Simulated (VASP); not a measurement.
# Y2H2C (P-3m1) in VASP: further runs

Y2H2C is run at these levels: LDA, BLYP+D3(BJ), PBEsol; tasks: single point, relaxation of cell and atoms.

Everything below comes from runs of VASP 6.6.1. Logs are shortened: lines on timing, memory, paths and dates and some standing lists are left out, and cuts for length are marked.

### 1 The cell of the first run

It takes space group P-3m1 (No. 164, trigonal). The conventional cell has a = 3.601 Å, b = 3.601 Å, c = 5.909 Å, α = 90.00°, β = 90.00°, γ = 120.00°. Within 3.0 Å of Y (site symmetry 3m) lie 4 H at 2.28 to 2.29 Å and 3 C at 2.47 Å. Within 3.0 Å of H (site symmetry 3m) lie 4 Y at 2.28 to 2.29 Å and 3 H at 2.46 Å. C (site symmetry -3m) has 6 Y at 2.47 Å and 6 H at 3.10 Å within 3.3 Å.

### 2 Single point, LDA

Contents of INCAR:

```
SYSTEM = Y2H2C
PREC = Accurate
ENCUT = 520
EDIFF = 1E-6
ISMEAR = 1
SIGMA = 0.3
LREAL = .False.
LASPH = .True.
NELM = 100
ALGO = Normal
ISIF = 2
LWAVE = .False.
LCHARG = .False.
GGA = CA
NBANDS = 22
```

Contents of KPOINTS:

```
Automatic mesh
0
Gamma
  6 6 3
  0 0 0
```

Contents of POSCAR:

```
Y2H2C
1.0
    3.6012839500      0.0000000000      0.0000000000
   -1.8006419750      3.1188033869      0.0000000000
    0.0000000000      0.0000000000      5.9088355290
Y H C
2 2 1
Direct
    0.3333333333      0.6666666667      0.2258571840
    0.6666666667      0.3333333333      0.7741428160
    0.3333333333      0.6666666667      0.6110830255
    0.6666666667      0.3333333333      0.3889169745
    0.0000000000      0.0000000000      0.0000000000
```

Potentials or basis: VASP PAW LDA potentials, release 64 (Y_sv, H, C).

On the command line:

```console
cat potpaw_LDA.64/Y_sv/POTCAR potpaw_LDA.64/H/POTCAR potpaw_LDA.64/C/POTCAR > POTCAR
mpirun -np 1 vasp_std > vasp.out
```

OUTCAR:

```text
SYSTEM = Y2H2C
   PREC = Accurate
   ENCUT = 520
   EDIFF = 1E-6
   ISMEAR = 1
   LREAL = .False.
   LASPH = .True.
   NELM = 100
   ISIF = 2
   GGA = CA

 ion  position               nearest neighbor table
   1  0.333  0.667  0.226-   3 2.28   4 2.29   4 2.29   4 2.29   5 2.47   5 2.47   5 2.47   2 3.38
                             2 3.38   2 3.38   2 3.85   2 3.85   2 3.85
   2  0.667  0.333  0.774-   4 2.28   3 2.29   3 2.29   3 2.29   5 2.47   5 2.47   5 2.47   1 3.38
                             1 3.38   1 3.38   1 3.85   1 3.85   1 3.85
   3  0.333  0.667  0.611-   1 2.28   2 2.29   2 2.29   2 2.29
   4  0.667  0.333  0.389-   2 2.28   1 2.29   1 2.29   1 2.29
   5  0.000  0.000  0.000-   1 2.47   2 2.47   1 2.47   2 2.47   2 2.47   1 2.47

  LATTYP: Found a hexagonal cell.
 ALAT       =     3.6012839500
 C/A-ratio  =     1.6407580216

  Lattice vectors:

 A1 = (   3.6012839500,   0.0000000000,   0.0000000000)
 A2 = (  -1.8006419750,   3.1188033869,   0.0000000000)
 A3 = (   0.0000000000,   0.0000000000,   5.9088355290)

Analysis of symmetry for initial positions (statically):
=====================================================================
 Subroutine PRICEL returns:
 Original cell was already a primitive cell.

 Routine SETGRP: Setting up the symmetry group for a
 hexagonal supercell.

 Subroutine GETGRP returns: Found 12 space group operations
 (whereof 12 operations were pure point group operations)
 out of a pool of 24 trial point group operations.

The static configuration has the point symmetry D_3d.

Analysis of symmetry for dynamics (positions and initial velocities):
=====================================================================
 Subroutine PRICEL returns:
 Original cell was already a primitive cell.

 Routine SETGRP: Setting up the symmetry group for a
 hexagonal supercell.

 Subroutine GETGRP returns: Found 12 space group operations
 (whereof 12 operations were pure point group operations)
 out of a pool of 24 trial point group operations.

The dynamic configuration has the point symmetry D_3d.

 Subroutine INISYM returns: Found 12 space group operations
 (whereof 12 operations are pure point group operations),
 and found     1 'primitive' translations

----------------------------------------------------------------------------------------

                                     Primitive cell

  volume of cell :      66.3662

  direct lattice vectors                    reciprocal lattice vectors
     3.601283950  0.000000000  0.000000000     0.277678743  0.160317897  0.000000000
    -1.800641975  3.118803387  0.000000000     0.000000000  0.320635794  0.000000000
     0.000000000  0.000000000  5.908835529     0.000000000  0.000000000  0.169238083

  length of vectors
     3.601283950  3.601283950  5.908835529     0.320635794  0.320635794  0.169238083

  position of ions in fractional coordinates (direct lattice)
     0.333333333  0.666666667  0.225857184
     0.666666667  0.333333333  0.774142816
     0.333333333  0.666666667  0.611083026
     0.666666667  0.333333333  0.388916974
     0.000000000  0.000000000  0.000000000

  ion indices of the primitive-cell ions
   primitive index   ion index
                 1           1
                 2           2
                 3           3
                 4           4
                 5           5

----------------------------------------------------------------------------------------

 KPOINTS: Automatic mesh

Automatic generation of k-mesh.
 Grid dimensions read from file:
 generate k-points for:    6    6    3

 Generating k-lattice:

  Cartesian coordinates                     Fractional coordinates (reciprocal lattice)
     0.046279790  0.026719649  0.000000000     0.166666667  0.000000000  0.000000000
     0.000000000  0.053439299  0.000000000     0.000000000  0.166666667  0.000000000
     0.000000000  0.000000000  0.056412694     0.000000000  0.000000000  0.333333333

  Length of vectors
     0.053439299  0.053439299  0.056412694

  Shift w.r.t. Gamma in fractional coordinates (k-lattice)
     0.000000000  0.000000000  0.000000000

 Subroutine IBZKPT returns following result:
 ===========================================

 Found     17 irreducible k-points:

 Following reciprocal coordinates:
            Coordinates               Weight
  0.000000  0.000000  0.000000      1.000000
  0.166667  0.000000  0.000000      6.000000
  0.333333  0.000000  0.000000      6.000000
  0.500000 -0.000000  0.000000      3.000000
  0.166667  0.166667  0.000000      6.000000
  0.333333  0.166667  0.000000     12.000000
[... 9 lines left out ...]
 -0.166667  0.500000  0.333333     12.000000
  0.333333  0.333333  0.333333      4.000000
   k-points           NKPTS =     17   k-points in BZ     NKDIM =     17   number of bands    NBANDS=     22
   number of dos      NEDOS =    301   number of ions     NIONS =      5
   total plane-waves  NPLWV =  37632
   dimension x,y,z NGX =    28 NGY =   28 NGZ =   48
   dimension x,y,z NGXF=    56 NGYF=   56 NGZF=   96
   ions per type =               2   2   1
   NGX,Y,Z   is equivalent  to a cutoff of  12.93, 12.93, 13.50 a.u.
   NGXF,Y,Z  is equivalent  to a cutoff of  25.85, 25.85, 27.01 a.u.
 SYSTEM =  Y2H2C
   PREC   = accura    normal or accurate (medium, high low for compatibility)
   ISTART =      0    job   : 0-new  1-cont  2-samecut
   ICHARG =      2    charge: 1-file 2-atom 10-const
   ISPIN  =      1    spin polarized calculation?
   LNONCOLLINEAR =      F non collinear calculations
   LSORBIT =      F    spin-orbit coupling
   LASPH  =      T    aspherical Exc in radial PAW
   ENCUT  =  520.0 eV  38.22 Ry    6.18 a.u.   6.70  6.70 10.99*2*pi/ulx,y,z
   NELM   =    100;   NELMIN=  2; NELMDL= -5     # of ELM steps
   EDIFF  = 0.1E-05   stopping-criterion for ELM
   LREAL  =      F    real-space projection
   EDIFFG = 0.1E-04   stopping-criterion for IOM
   NSW    =      0    number of steps for IOM
   IBRION =     -1    ionic relax: 0-MD 1-quasi-New 2-CG
   NFREE  =      0    steps in history (QN), initial steepest desc. (CG)
   ISIF   =      2    stress and relaxation
   ISYM   =      2    0-nonsym 1-usesym 2-fastsym
   POTIM  = 0.5000    time-step for ionic-motion
   TEBEG  =    0.0;   TEEND  =   0.0 temperature during run
   PSTRESS=    0.0 pullay stress
   NELECT =      28.0000    total number of electrons
   NUPDOWN=      -1.0000    fix difference up-down
   EMIN   =  10.00;   EMAX   =-10.00  energy-range for DOS
   EFERMI =   0.00;   METHOD = LEGACY
   ISMEAR =     1;   SIGMA  =   0.30  broadening in eV -4-tet -1-fermi 0-gaus
   EFERMI_NEDOS =   21; number of points for ismear=-14 and -15
   IALGO  =     38    algorithm
   IMIX   =      4    mixing-type and parameters
     AMIX     =   0.40;   BMIX     =  1.00
     AMIX_MAG =   1.60;   BMIX_MAG =  1.00
  volume/ion in A,a.u.               =      13.27        89.57
  Fermi-wavevector in a.u.,A,eV,Ry     =   1.227849  2.320299 20.512334  1.507614
  Thomas-Fermi vector in A             =   2.362797
   LORBIT       =      0    0 simple, 1 ext, 2 COOP (PROOUT), +10 PAW based schemes
   GGA     = CA    functional components
   LHFCALC =     F    Hartree Fock is set to
   AEXX    =    0.0000 exact exchange contribution
   IVDW    =     0    specifies the selected vdW correction
   LEPSILON=     F    determine dielectric tensor
   LRPA    =     F    only Hartree local field effects (RPA)
 non-spin polarized calculation
 Methfessel and Paxton  Order N= 1 SIGMA  =   0.30
  energy-cutoff  :      520.00
  volume of cell :       66.37
 maximum number of plane-waves:      1806
 NGX is ok and might be reduce to    28
   NGX = 13   NGY = 13   NGZ = 21

 number of electron      28.0000000 magnetization

 Free energy of the ion-electron system (eV)
  ---------------------------------------------------
  ext. energy  EPLUGINS =         0.00000000
  ---------------------------------------------------
  free energy    TOTEN  =       -33.99599987 eV

  energy without entropy =      -34.03304706  energy(sigma->0) =      -34.00834894

 E-fermi :   2.8186     XC(G=0): -10.6373

 val. band max:        2.8083282032   @ k =   0.5000  -0.0000   0.0000
 cond. band min:       3.1660027913   @ k =   0.3333   0.3333   0.0000
 fundamental gap:      0.3576745881
 Fermi energy:         2.8186034066

 k-point     1 :       0.0000    0.0000    0.0000
  band No.  band energies     occupation
      1     -37.8796      2.00000
      2     -37.7891      2.00000
      3     -18.5097      2.00000
      4     -17.8450      2.00000
      5     -17.8450      2.00000
      6     -17.7574      2.00000
[... 14 lines left out ...]
     21       7.7485     -0.00000
     22       9.1390      0.00000

 k-point     2 :       0.1667    0.0000    0.0000
  band No.  band energies     occupation
      1     -37.8621      2.00000
      2     -37.7822      2.00000
      3     -18.4486      2.00000
      4     -17.9981      2.00000
      5     -17.8918      2.00000
      6     -17.8895      2.00000
[... 14 lines left out ...]
     21       8.7601     -0.00000
     22       9.8066      0.00000

 k-point     3 :       0.3333    0.0000    0.0000
  band No.  band energies     occupation
      1     -37.8237      2.00000
      2     -37.7716      2.00000
      3     -18.3529      2.00000
      4     -18.2578      2.00000
      5     -18.1046      2.00000
      6     -17.9741      2.00000
[... 14 lines left out ...]
     21       9.4264      0.00000
     22       9.8838      0.00000
[... 301 lines left out ...]
 k-point    16 :      -0.1667    0.5000    0.3333
  band No.  band energies     occupation
      1     -37.7962      2.00000
      2     -37.7744      2.00000
      3     -18.4270      2.00000
      4     -18.3175      2.00000
      5     -18.1131      2.00000
      6     -17.9686      2.00000
[... 14 lines left out ...]
     21       9.7995      0.00000
     22      10.5985      0.00000

 k-point    17 :       0.3333    0.3333    0.3333
  band No.  band energies     occupation
      1     -37.7791      2.00000
      2     -37.7791      2.00000
      3     -18.3074      2.00000
      4     -18.3074      2.00000
      5     -18.2890      2.00000
      6     -18.0697      2.00000
[... 14 lines left out ...]
     21      10.4824      0.00000
     22      10.9895      0.00000

------------------------ aborting loop because EDIFF is reached ----------------------------------------

  FORCE on cell =-STRESS in cart. coord.  units (eV):
  Direction    XX          YY          ZZ          XY          YZ          ZX
  --------------------------------------------------------------------------------------
  -------------------------------------------------------------------------------------
  Total        0.0132651      0.0132651     -0.1915577      0.0000000      0.0000000      0.0000000
  in kB        0.3202391      0.3202391     -4.6244808      0.0000000      0.0000000      0.0000000
  external PRESSURE =      -1.3280008 kB  Pullay stress =       0.0000000 kB

 VOLUME and BASIS-vectors are now :
 -----------------------------------------------------------------------------
  energy-cutoff  :      520.00
  volume of cell :       66.37
      direct lattice vectors                 reciprocal lattice vectors
     3.601283950  0.000000000  0.000000000     0.277678743  0.160317897  0.000000000
    -1.800641975  3.118803387  0.000000000     0.000000000  0.320635794  0.000000000
     0.000000000  0.000000000  5.908835529     0.000000000  0.000000000  0.169238083

 POSITION                                       TOTAL-FORCE (eV/Angst)
 -----------------------------------------------------------------------------------
     -0.00000      2.07920      1.33455        -0.000000      0.000000     -0.030895
      1.80064      1.03960      4.57428         0.000000     -0.000000      0.030895
     -0.00000      2.07920      3.61079         0.000000     -0.000000     -0.001135
      1.80064      1.03960      2.29805         0.000000      0.000000      0.001135
      0.00000      0.00000      0.00000         0.000000      0.000000      0.000000
 -----------------------------------------------------------------------------------
    total drift:                                0.000000     -0.000000     -0.000000

  FREE ENERGIE OF THE ION-ELECTRON SYSTEM (eV)
  ---------------------------------------------------
  free  energy   TOTEN  =       -33.9959998714 eV

  energy  without entropy=      -34.0330470643  energy(sigma->0) =      -34.00834894
```

Run time: 21 s. Hardware: 1 thread of Intel Xeon Platinum 8375C at 2.90GHz (Ice Lake), shared host; peak memory 0.18 GiB.

Results:

- Free energy: -33.9960 eV
- Pressure: -0.1 GPa
- Largest force: 0.031 eV/Å
- Band gap on the k mesh: zero (band 14 reaches 4.01 eV, above the bottom of band 15 at 2.81 eV)

Forces in eV/Å, atoms in the order of the input:
```
Y    0.000  0.000 -0.031
Y    0.000  0.000  0.031
H    0.000  0.000 -0.001
H    0.000  0.000  0.001
C    0.000  0.000  0.000
```

Stress tensor (GPa, compression positive):
```
 0.03  0.00  0.00
 0.00  0.03  0.00
 0.00  0.00 -0.46
```

### 3 Single point, BLYP+D3(BJ)

This run uses another cell than the first one, of 13.54 Å³/atom, 1.020 times its volume.

Contents of INCAR:

```
PREC     = Accurate       # precision mode
ENCUT    = 520            # plane-wave cutoff, eV
EDIFF    = 1E-6           # SCF threshold, eV
ISMEAR   = 1              # smearing method
SIGMA    = 0.3            # smearing width, eV
LREAL    = False          # projectors in reciprocal space
LASPH    = True           # aspherical terms in the spheres
NELM     = 100            # most SCF steps
ALGO     = Normal         # electronic algorithm
ISIF     = 2              # what is computed and relaxed
LWAVE    = False          # write WAVECAR
LCHARG   = False          # write CHGCAR
GGA      = B5             # functional
ALDAX    = 1.0          
AGGAX    = 1.0          
AGGAC    = 1.0          
ALDAC    = 0.0          
IVDW     = 12             # dispersion correction
VDW_S6   = 1.0          
VDW_S8   = 2.6996       
VDW_A1   = 0.4298       
VDW_A2   = 4.2359       
NBANDS   = 22             # bands
```

Contents of KPOINTS:

```
regular mesh
0
Gamma
  6 6 3
```

Contents of POSCAR:

```
Y2H2C
1.0
    3.6259101407      0.0000000000      0.0000000000
   -1.8129550703      3.1401302937      0.0000000000
    0.0000000000      0.0000000000      5.9472619566
Y H C
2 2 1
Direct
    0.3333333333      0.6666666667      0.2276231471
    0.6666666667      0.3333333333      0.7723768529
    0.3333333333      0.6666666667      0.6097435011
    0.6666666667      0.3333333333      0.3902564989
    0.0000000000      0.0000000000      0.0000000000
```

Potentials or basis: VASP PAW PBE potentials, release 64 (Y_sv, H, C).

On the command line:

```console
cat potpaw_PBE.64/Y_sv/POTCAR potpaw_PBE.64/H/POTCAR potpaw_PBE.64/C/POTCAR > POTCAR
mpirun -np 1 vasp_std > vasp.out
```

OUTCAR:

```text
PREC = Accurate
   ENCUT = 520
   EDIFF = 1E-6
   ISMEAR = 1
   LREAL = False
   LASPH = True
   NELM = 100
   ISIF = 2
   GGA = B5
   IVDW = 12
 IVDW          = 12

 ion  position               nearest neighbor table
   1  0.333  0.667  0.228-   3 2.27   4 2.31   4 2.31   4 2.31   5 2.49   5 2.49   5 2.49   2 3.42
                             2 3.42   2 3.42   2 3.86   2 3.86   2 3.86
   2  0.667  0.333  0.772-   4 2.27   3 2.31   3 2.31   3 2.31   5 2.49   5 2.49   5 2.49   1 3.42
                             1 3.42   1 3.42   1 3.86   1 3.86   1 3.86
[... 628 lines left out ...]
  -------------------------------------------------------------------------------------
  Total       0.07162     0.07162    -0.22406     0.00000     0.00000     0.00000
  in kB       1.69457     1.69457    -5.30141     0.00000     0.00000     0.00000
  external pressure =       -0.64 kB  Pullay stress =        0.00 kB

 VOLUME and BASIS-vectors are now :
 -----------------------------------------------------------------------------
  energy-cutoff  :      520.00
  volume of cell :       67.71
      direct lattice vectors                 reciprocal lattice vectors
     3.625910141  0.000000000  0.000000000     0.275792825  0.159229062  0.000000000
    -1.812955070  3.140130294  0.000000000     0.000000000  0.318458123  0.000000000
     0.000000000  0.000000000  5.947261957     0.000000000  0.000000000  0.168144603

 POSITION                                       TOTAL-FORCE (eV/Angst)
 -----------------------------------------------------------------------------------
     -0.00000      2.09342      1.35373         0.000000      0.000000     -0.075956
      1.81296      1.04671      4.59353        -0.000000     -0.000000      0.075956
     -0.00000      2.09342      3.62630        -0.000000     -0.000000     -0.000728
      1.81296      1.04671      2.32096        -0.000000      0.000000      0.000728
      0.00000      0.00000      0.00000        -0.000000      0.000000      0.000000
 -----------------------------------------------------------------------------------
    total drift:                                0.000000     -0.000000      0.000000

  FREE ENERGIE OF THE ION-ELECTRON SYSTEM (eV)
  ---------------------------------------------------
  free  energy   TOTEN  =       -31.9737594190 eV

  energy  without entropy=      -32.0112438178  energy(sigma->0) =      -31.98625422
```

stdout:

```text
POSCAR found type information on POSCAR Y H C
 POSCAR found :  3 types and       5 ions
 scaLAPACK will be used
 -----------------------------------------------------------------------------
|                                                                             |
|                                                                             |
|     You enforced a specific xc type in the INCAR file but a different       |
|     I HOPE YOU KNOW WHAT YOU ARE DOING!                                     |
|                                                                             |
 -----------------------------------------------------------------------------

 LDA part: xc-table for (Slater(with rela. corr.)+VWN5), standard interpolation
 POSCAR, INCAR and KPOINTS ok, starting setup
 FFT: planning ... GRIDC
 FFT: planning ... GRID_SOFT
 FFT: planning ... GRID
 WAVECAR not read
 entering main loop
```

It took 44 s on 1 thread of Intel Xeon Platinum 8375C at 2.90GHz (Ice Lake), shared host; peak memory 0.21 GiB.

Results:

```yaml
Free_energy: -31.9738 eV
Pressure: -0.1 GPa
Largest_force: 0.076 eV/Å
Band_gap_on_the_k_mesh: zero (band 14 reaches 4.32 eV, above the bottom of band 15 at 3.63 eV)
Dispersion_energy_per_atom: -0.521 eV
```

Forces on the atoms (eV/Å):
```
Y    0.000  0.000 -0.076
Y    0.000  0.000  0.076
H    0.000  0.000 -0.001
H    0.000  0.000  0.001
C    0.000  0.000  0.000
```

Stress tensor (GPa, compression positive):
```
 0.17  0.00  0.00
 0.00  0.17  0.00
 0.00  0.00 -0.53
```

Levels at points of the mesh, in eV from the Fermi level:
```
           k point  band 12  band 13  band 14  band 15  band 16  band 17
(0.00, 0.00, 0.00)    -0.33    -0.33     0.89     2.80     3.21     3.21
(0.50, 0.00, 0.00)    -1.12    -0.37    -0.32     0.21     4.72     4.88
```

Caveat: the PAW data sets were made with another functional, which shifts forces and pressure a little; pairwise dispersion overbinds metals, which lowers pressure and volume.

[end of part 1 of 2]
